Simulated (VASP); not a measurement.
# Gap, carriers and strain in CSO, part 2 of 11

Wanted: where the band edges of CSO lie, how heavy the carriers are and how strain moves the gap. The start is a computed cell from the Materials Project.

VASP 6.6.1, plane waves and PAW; the level of theory is named at each step.

So far: The starting structure; Relaxation of the atoms.

## 3. Bands on a dense mesh

Level of this step: PBEsol; plane waves and PAW (C, S, O) (VASP).

A dense even mesh and a path are solved together, since either alone can miss a band edge.

INCAR reads:

```
SYSTEM = CSO
PREC = Accurate
ENCUT = 520
EDIFF = 1E-06
NELM = 100
ISMEAR = 0
SIGMA = 0.02
LREAL = .FALSE.
ALGO = Normal
GGA = PS
NBANDS = 21
LORBIT = 11
LWAVE = .FALSE.
LCHARG = .FALSE.
KPAR = 4
ISIF = 2
```

POSCAR reads:

```
CSO
1.0
    2.6007160000     -3.6278610000      0.0000000000
    2.6007160000      3.6278610000      0.0000000000
   -0.9309900000      0.0000000000      4.1416230000
C S O
1 1 1
Direct
    0.5803402995      0.5803402995      0.2484106748
    0.3135718326      0.3135718326      0.9962053842
    0.7818988679      0.7818988679      0.4386629410
```

KPOINTS reads:

```
Automatic mesh
0
Gamma
10 10 10
0 0 0
```

KPOINTS_OPT reads:

```
Line mode
24
Line-mode
Reciprocal
  0.00000000   0.00000000   0.00000000 GAMMA
  0.37847676   0.37847676  -0.54599140 Y

  0.37847676   0.37847676  -0.54599140 Y
  0.43642187   0.43642187  -0.47724065 F

  0.43642187   0.43642187  -0.47724065 F
  0.32053166   0.32053166   0.38525784 H

  0.32053166   0.32053166   0.38525784 H
  0.00000000   0.00000000   0.50000000 Z

  0.00000000   0.00000000   0.50000000 Z
  0.50000000  -0.50000000   0.50000000 I

  0.50000000  -0.50000000   0.50000000 I
  0.56357813  -0.43642187   0.47724065 F1

  0.67946834  -0.32053166  -0.38525784 H1
  0.62152324  -0.37847676  -0.45400860 Y1

  0.62152324  -0.37847676  -0.45400860 Y1
  0.50000000  -0.50000000   0.00000000 X

  0.50000000  -0.50000000   0.00000000 X
  0.00000000   0.00000000   0.00000000 GAMMA

  0.00000000   0.00000000   0.00000000 GAMMA
  0.50000000   0.00000000  -0.50000000 N

  0.50000000   0.00000000   0.00000000 M
  0.00000000   0.00000000   0.00000000 GAMMA
```

PAW data sets: C, S and O (PBE family, release 64).

Started as:

```console
$ mpirun -np 4 vasp_std
```

The log of the run:

```text
[banner, memory and clock lines left out]
running    4 mpi-ranks, on    1 nodes
 distrk:  each k-point on    1 cores,    4 groups
 distr:  one band on    1 cores,    1 groups

 POSCAR found type information on POSCAR C S O
 POSCAR found :  3 types and       3 ions
 [... a notice as in an earlier step ...]

 LDA part: xc-table for (Slater+PW92), standard interpolation
 POSCAR, INCAR and KPOINTS ok, starting setup
 FFT: planning ... GRIDC
 FFT: planning ... GRID_SOFT
 FFT: planning ... GRID
 WAVECAR not read
 entering main loop
       N       E                     dE             d eps       ncg     rms          rms(c)
DAV:   1     0.724989716700E+02    0.72499E+02   -0.66169E+03 11844   0.631E+02
DAV:   2    -0.161421577191E+02   -0.88641E+02   -0.83340E+02 15475   0.154E+02
DAV:   3    -0.217311642278E+02   -0.55890E+01   -0.55318E+01 14667   0.386E+01
DAV:   4    -0.217825125369E+02   -0.51348E-01   -0.51329E-01 14912   0.438E+00
DAV:   5    -0.217831787110E+02   -0.66617E-03   -0.66616E-03 15076   0.487E-01    0.162E+01
DAV:   6    -0.207507440494E+02    0.10324E+01   -0.16751E+00 13785   0.111E+01    0.824E+00
DAV:   7    -0.205981038241E+02    0.15264E+00   -0.23537E-01 14052   0.468E+00    0.517E+00
DAV:   8    -0.205735721314E+02    0.24532E-01   -0.14572E-01 14505   0.193E+00    0.933E-01
DAV:   9    -0.205710813353E+02    0.24908E-02   -0.69570E-03 14608   0.633E-01    0.432E-01
DAV:  10    -0.205711687605E+02   -0.87425E-04   -0.31686E-03 14372   0.293E-01    0.143E-01
DAV:  11    -0.205711347279E+02    0.34033E-04   -0.17329E-04 13874   0.782E-02    0.317E-02
DAV:  12    -0.205711962969E+02   -0.61569E-04   -0.34841E-05 13723   0.339E-02    0.117E-02
DAV:  13    -0.205712050411E+02   -0.87443E-05   -0.73260E-06 14944   0.141E-02    0.720E-03
DAV:  14    -0.205712055836E+02   -0.54246E-06   -0.33315E-07 11843   0.396E-03
   1 F= -.20571206E+02 E0= -.20571206E+02  d E =-.103618E-48
 Start KPOINTS_OPT (optional k-point list driver)
k-point batch [1-264\264]
       N       E                     dE             ncg
DAV:   1    -0.162343105593E+05   -0.12502E+06    11088
DAV:   2    -0.381120978601E+05   -0.21878E+05    14583
DAV:   3    -0.395246127092E+05   -0.14125E+04    13777
DAV:   4    -0.395373844518E+05   -0.12772E+02    13697
DAV:   5    -0.395375545806E+05   -0.17013E+00    14046
DAV:   6    -0.395375579263E+05   -0.33456E-02    14239
DAV:   7    -0.395375580056E+05   -0.79361E-04    14007
DAV:   8    -0.395375580074E+05   -0.17435E-05     8989
DAV:   9    -0.395375580077E+05   -0.27420E-06     9154
```

Wall time 50 s (4 MPI ranks of Intel Xeon 6975P-C (Granite Rapids), shared host); peak memory 2.8 GiB; 3.3 min of CPU time.

From OUTCAR (step 3):

```text
The static configuration has the point symmetry C_1h.

 Found    282 irreducible k-points:

   k-points           NKPTS =    282   k-points in BZ     NKDIM =    282   number of bands    NBANDS=     21

   NELECT =      16.0000    total number of electrons

 E-fermi :  -2.6073

 k-point     1 :       0.0000    0.0000    0.0000
  band No.  band energies     occupation
    ...
      4      -6.9971      2.00000
      5      -6.9263      2.00000
      6      -6.7419      2.00000
      7      -2.9751      2.00000
      8      -2.8605      2.00000
      9       2.1549      0.00000
     10       2.2040      0.00000
     11       2.8025      0.00000
     12       5.7132      0.00000
     13       8.4509      0.00000
    ...

 k-point     2 :       0.1000    0.0000    0.0000
  band No.  band energies     occupation
    ...
      4      -7.0134      2.00000
      5      -6.9392      2.00000
      6      -6.7872      2.00000
      7      -2.9681      2.00000
      8      -2.8868      2.00000
      9       2.1638      0.00000
     10       2.2330      0.00000
     11       2.9767      0.00000
     12       5.7252      0.00000
     13       8.3374      0.00000
    ...

  Total        0.0219601     -0.1104431     -0.0617137      0.0000000      0.0000000     -0.0256825
  in kB        0.4501943     -2.2641487     -1.2651677      0.0000000      0.0000000     -0.5265072
  external PRESSURE =      -1.0263740 kB  Pullay stress =       0.0000000 kB

 POSITION                                       TOTAL-FORCE (eV/Angst)
 -----------------------------------------------------------------------------------
      2.78733      0.00000      1.02882        -0.000828      0.000000      0.000585
      0.70357      0.00000      4.12591         0.003788      0.000000      0.001462
      3.65860      0.00000      1.81678        -0.002959      0.000000     -0.002047
 -----------------------------------------------------------------------------------
    total drift:                               -0.000481     -0.000000     -0.000548

  FREE ENERGIE OF THE ION-ELECTRON SYSTEM (eV)
  ---------------------------------------------------
  free  energy   TOTEN  =       -20.5712055836 eV

  energy  without entropy=      -20.5712055836  energy(sigma->0) =      -20.57120558

[... 6 parts as in an earlier step ...]

[... 7 further parts left out ...]
```

Numbers from this step:

```yaml
scf_cycles: 14
bands: 21
irreducible_k_points: 282
fermi_energy: -2.607 eV
pressure: -0.1026 GPa
least_gap_on_mesh_and_path: 4.902 eV
least_direct_gap_on_mesh_and_path: 4.980 eV
conduction_bottom_at_k: 0.08228, 0.08228, -0.1187
least_direct_gap_at_k: 0.06582, 0.06582, -0.09496
```

The electronic bands at the labelled points (eV, zero at the valence-band top; v1 is the highest filled band, c1 the lowest empty one):

```
          point     v4     v3     v2     v1    c1    c2    c3    c4
              Γ  -4.12  -3.93  -0.17  -0.05  4.96  5.01  5.61  8.52
0.52 of the way  -4.25  -4.04  -0.19  -0.09  5.07  5.17  7.14  8.45
              Y  -4.40  -4.18  -0.32  -0.28  5.33  5.48  7.41  9.18
0.52 of the way  -4.41  -4.30  -0.39  -0.37  5.47  5.62  7.61  9.17
              F  -4.41  -4.36  -0.44  -0.43  5.58  5.72  7.77  9.16
0.48 of the way  -4.39  -4.15  -0.30  -0.15  5.14  5.48  7.70  9.11
              H  -4.39  -4.04  -0.19  -0.12  5.13  5.25  7.20  9.22
0.48 of the way  -4.24  -4.24  -0.17  -0.06  5.13  5.38  7.61  8.68
              Z  -4.23  -4.17  -0.48   0.00  5.23  5.66  7.94  8.53
0.48 of the way  -4.29  -4.28  -0.48  -0.21  5.41  5.75  8.11  8.65
              I  -4.42  -4.35  -0.50  -0.45  5.62  5.79  7.84  9.12
0.48 of the way  -4.42  -4.35  -0.49  -0.44  5.61  5.77  7.82  9.13
             F1  -4.41  -4.36  -0.44  -0.43  5.58  5.72  7.77  9.16
     jump to H1  -4.39  -4.04  -0.19  -0.12  5.13  5.25  7.20  9.22
0.48 of the way  -4.40  -4.07  -0.25  -0.19  5.21  5.34  7.26  9.19
             Y1  -4.40  -4.18  -0.32  -0.28  5.33  5.48  7.41  9.18
0.48 of the way  -4.31  -4.02  -0.26  -0.24  5.18  5.25  7.30  9.49
              X  -4.16  -3.97  -0.20  -0.17  4.94  5.23  7.10  9.15
0.48 of the way  -4.14  -3.94  -0.18  -0.15  4.97  5.05  6.72  8.48
              Γ  -4.12  -3.93  -0.17  -0.05  4.96  5.01  5.61  8.52
0.48 of the way  -4.22  -3.95  -0.18  -0.09  4.99  5.07  6.78  8.37
              N  -4.27  -4.04  -0.15  -0.05  5.02  5.29  7.18  8.63
      jump to M  -4.28  -4.15  -0.39   0.00  5.14  5.48  7.96  8.64
0.48 of the way  -4.20  -4.11  -0.25  -0.07  5.05  5.23  6.59  8.58
              Γ  -4.12  -3.93  -0.17  -0.05  4.96  5.01  5.61  8.52
```

Of the projections kept (C, S, O), the largest for each band there; the rest of the weight can lie on other orbitals:

| point | v4 | v3 | v2 | v1 | c1 | c2 | c3 | c4 |
| --- | --- | --- | --- | --- | --- | --- | --- | --- |
| Γ | O 0.64 | S 0.47 | S 0.72 | S 0.70 | C 0.42 | C 0.46 | S 0.66 | C 0.47 |
| Y | O 0.61 | S 0.49 | S 0.66 | S 0.64 | C 0.51 | C 0.54 | S 0.48 | S 0.40 |
| F | O 0.61 | O 0.39 | S 0.66 | S 0.66 | C 0.48 | C 0.48 | S 0.48 | C 0.58 |
| H | O 0.61 | S 0.47 | S 0.66 | S 0.63 | C 0.55 | C 0.58 | S 0.49 | S 0.54 |
| Z | O 0.45 | O 0.64 | S 0.67 | S 0.70 | C 0.47 | C 0.47 | S 0.61 | C 0.46 |
| I | O 0.61 | O 0.45 | S 0.66 | S 0.66 | C 0.48 | C 0.47 | S 0.48 | C 0.65 |

At this level the gap is 4.90 eV.

The path shows an indirect gap of 4.90 eV (valence top at M, conduction bottom between Γ and Y). The least direct gap is 4.98 eV.

## 4. Effective masses

Masses follow from the curvature at each edge; two step lengths test the parabola and the numerical noise.

INCAR reads:

```
SYSTEM = CSO
PREC = Accurate
ENCUT = 520
EDIFF = 1E-08
NELM = 100
ISMEAR = 0
SIGMA = 0.02
LREAL = .FALSE.
ALGO = Normal
GGA = PS
NBANDS = 14
LORBIT = 11
LWAVE = .FALSE.
LCHARG = .FALSE.
KPAR = 4
```

POSCAR is that of step 3.

KPOINTS reads:

```
Automatic mesh
0
Gamma
8 8 8
0 0 0
```

KPOINTS_OPT reads:

```
points round the band edges
26
Reciprocal
  0.5000000000   0.0000000000   0.0000000000 1
  0.0822775600   0.0822775600  -0.1186937800 1
  0.4966886655  -0.0033113345   0.0011853733 1
  0.5033113345   0.0033113345  -0.0011853733 1
  0.5046191361  -0.0046191361   0.0000000000 1
  0.4953808639   0.0046191361  -0.0000000000 1
  0.5000000000   0.0000000000  -0.0052732782 1
  0.5000000000   0.0000000000   0.0052732782 1
  0.4875824958  -0.0124175042   0.0044451498 1
  0.5124175042   0.0124175042  -0.0044451498 1
  0.5173217603  -0.0173217603   0.0000000000 1
  0.4826782397   0.0173217603  -0.0000000000 1
  0.5000000000   0.0000000000  -0.0197747932 1
  0.5000000000   0.0000000000   0.0197747932 1
  0.0789662255   0.0789662255  -0.1175084067 1
  0.0855888945   0.0855888945  -0.1198791533 1
  0.0868966961   0.0776584239  -0.1186937800 1
  0.0776584239   0.0868966961  -0.1186937800 1
  0.0822775600   0.0822775600  -0.1239670582 1
  0.0822775600   0.0822775600  -0.1134205018 1
  0.0698600558   0.0698600558  -0.1142486302 1
  0.0946950642   0.0946950642  -0.1231389298 1
  0.0995993203   0.0649557997  -0.1186937800 1
  0.0649557997   0.0995993203  -0.1186937800 1
  0.0822775600   0.0822775600  -0.1384685732 1
  0.0822775600   0.0822775600  -0.0989189868 1
```

Started as:

```console
$ mpirun -np 4 vasp_std
```

The log of the run:

```text
[... set-up lines as in an earlier step ...]
 entering main loop
       N       E                     dE             d eps       ncg     rms          rms(c)
DAV:   1     0.863175416301E+02    0.86318E+02   -0.70731E+03  4200   0.949E+02
DAV:   2    -0.142839916563E+02   -0.10060E+03   -0.94498E+02  5958   0.204E+02
DAV:   3    -0.216980370182E+02   -0.74140E+01   -0.73654E+01  5094   0.614E+01
DAV:   4    -0.217816749858E+02   -0.83638E-01   -0.83609E-01  5064   0.781E+00
DAV:   5    -0.217831484587E+02   -0.14735E-02   -0.14734E-02  5214   0.986E-01    0.162E+01
DAV:   6    -0.207471173870E+02    0.10360E+01   -0.24552E+00  4464   0.167E+01    0.812E+00
DAV:   7    -0.205967246964E+02    0.15039E+00   -0.33373E-01  5076   0.701E+00    0.526E+00
DAV:   8    -0.205758573980E+02    0.20867E-01   -0.20309E-01  4896   0.294E+00    0.833E-01
DAV:   9    -0.205710116602E+02    0.48457E-02   -0.11515E-02  5292   0.111E+00    0.449E-01
DAV:  10    -0.205711686659E+02   -0.15701E-03   -0.50431E-03  4980   0.472E-01    0.154E-01
DAV:  11    -0.205711329567E+02    0.35709E-04   -0.19894E-04  5028   0.128E-01    0.322E-02
DAV:  12    -0.205711935878E+02   -0.60631E-04   -0.40462E-05  4812   0.524E-02    0.102E-02
DAV:  13    -0.205712045177E+02   -0.10930E-04   -0.96607E-06  5166   0.219E-02    0.406E-03
DAV:  14    -0.205712048393E+02   -0.32152E-06   -0.25104E-07  5172   0.496E-03    0.209E-03
DAV:  15    -0.205712049566E+02   -0.11731E-06   -0.21281E-07  5040   0.393E-03    0.117E-03
DAV:  16    -0.205712049653E+02   -0.87178E-08   -0.11728E-08  4004   0.982E-04
   1 F= -.20571205E+02 E0= -.20571205E+02  d E =-.702625E-21
 Start KPOINTS_OPT (optional k-point list driver)
k-point batch [1-26\26]
       N       E                     dE             ncg
DAV:   1     0.183360303218E+04   -0.68099E+04      728
DAV:   2    -0.766750752936E+03   -0.26004E+04     1026
DAV:   3    -0.963288123903E+03   -0.19654E+03      872
DAV:   4    -0.965540873120E+03   -0.22527E+01      848
DAV:   5    -0.965578200510E+03   -0.37327E-01      920
DAV:   6    -0.965579137619E+03   -0.93711E-03      854
DAV:   7    -0.965579165606E+03   -0.27986E-04      926
DAV:   8    -0.965579166518E+03   -0.91212E-06      866
DAV:   9    -0.965579166548E+03   -0.30512E-07      834
DAV:  10    -0.965579166549E+03   -0.66484E-09      508
```

Wall time 16 s (4 MPI ranks); peak memory 1.5 GiB.

Parts of OUTCAR (step 4):

```text
The static configuration has the point symmetry C_1h.

 Found    150 irreducible k-points:

   NELECT =      16.0000    total number of electrons

 E-fermi :  -2.6848

 k-point     1 :       0.0000    0.0000    0.0000
  band No.  band energies     occupation
    ...
      4      -6.9970      2.00000
      5      -6.9262      2.00000
      6      -6.7418      2.00000
      7      -2.9751      2.00000
      8      -2.8604      2.00000
      9       2.1550      0.00000
     10       2.2041      0.00000
     11       2.8029      0.00000
     12       5.7133      0.00000
     13       8.4509      0.00000
    ...

 k-point     2 :       0.1250    0.0000    0.0000
  band No.  band energies     occupation
    ...
      4      -7.0237      2.00000
      5      -6.9462      2.00000
      6      -6.8098      2.00000
      7      -2.9678      2.00000
      8      -2.8969      2.00000
      9       2.1705      0.00000
     10       2.2514      0.00000
     11       3.0678      0.00000
     12       5.7315      0.00000
     13       8.2684      0.00000
    ...

  Total        0.0210856     -0.1127772     -0.0628786      0.0000000      0.0000000     -0.0245769
  in kB        0.4322671     -2.3120005     -1.2890487      0.0000000      0.0000000     -0.5038417
  external PRESSURE =      -1.0562607 kB  Pullay stress =       0.0000000 kB

 POSITION                                       TOTAL-FORCE (eV/Angst)
 -----------------------------------------------------------------------------------
      2.78733      0.00000      1.02882        -0.000956      0.000000      0.000455
      0.70357      0.00000      4.12591         0.003463      0.000000      0.001153
      3.65860      0.00000      1.81678        -0.002507      0.000000     -0.001608
 -----------------------------------------------------------------------------------
    total drift:                               -0.000185     -0.000000     -0.000217

  FREE ENERGIE OF THE ION-ELECTRON SYSTEM (eV)
  ---------------------------------------------------
  free  energy   TOTEN  =       -20.5712049653 eV

  energy  without entropy=      -20.5712049653  energy(sigma->0) =      -20.57120497

[... 9 parts as in an earlier step ...]

[... 5 further parts left out ...]
```

Numbers from this step:

```yaml
scf_cycles: 16
bands: 14
irreducible_k_points: 150
fermi_energy: -2.685 eV
pressure: -0.1056 GPa
least_direct_gap_at_k: 0.06986, 0.06986, -0.1142
```

Central differences; holes have negative curvature. Effective masses along the Cartesian axes:

```csv
edge,band from the gap,direction,step (Å⁻¹),mass (electron masses)
VBM,-1,x,0.008,-4.106
VBM,-1,y,0.008,-5.396
VBM,-1,z,0.008,-31.26
VBM,-1,x,0.03,-4.168
VBM,-1,y,0.03,-5.509
VBM,-1,z,0.03,-27.4
CBM,1,x,0.008,1.776
CBM,1,y,0.008,11.54
CBM,1,z,0.008,1.091
CBM,1,x,0.03,1.743
CBM,1,y,0.03,10.39
CBM,1,z,0.03,1.13
```

The run ends at a pressure of -0.11 GPa, with forces up to 0.0036 eV/Å.

(Continued in part 3 of 11.)

[Lines on the potential files, build, host, timing and source positions are cut from VASP's logs without a mark.]

[Logs are printed without paths, hosts, clocks, repeated set-up lines and the standing remarks that a program may print on its own settings, such as how far it seeks lower states.]

[Hosts, paths, dates, database ids (printed as entryN), source tags and the programs' standing remarks are cut or masked in the printed files.]

[In band tables of VASP the shares of atoms and orbitals are scaled to a sum of 1 inside the atoms' spheres.]
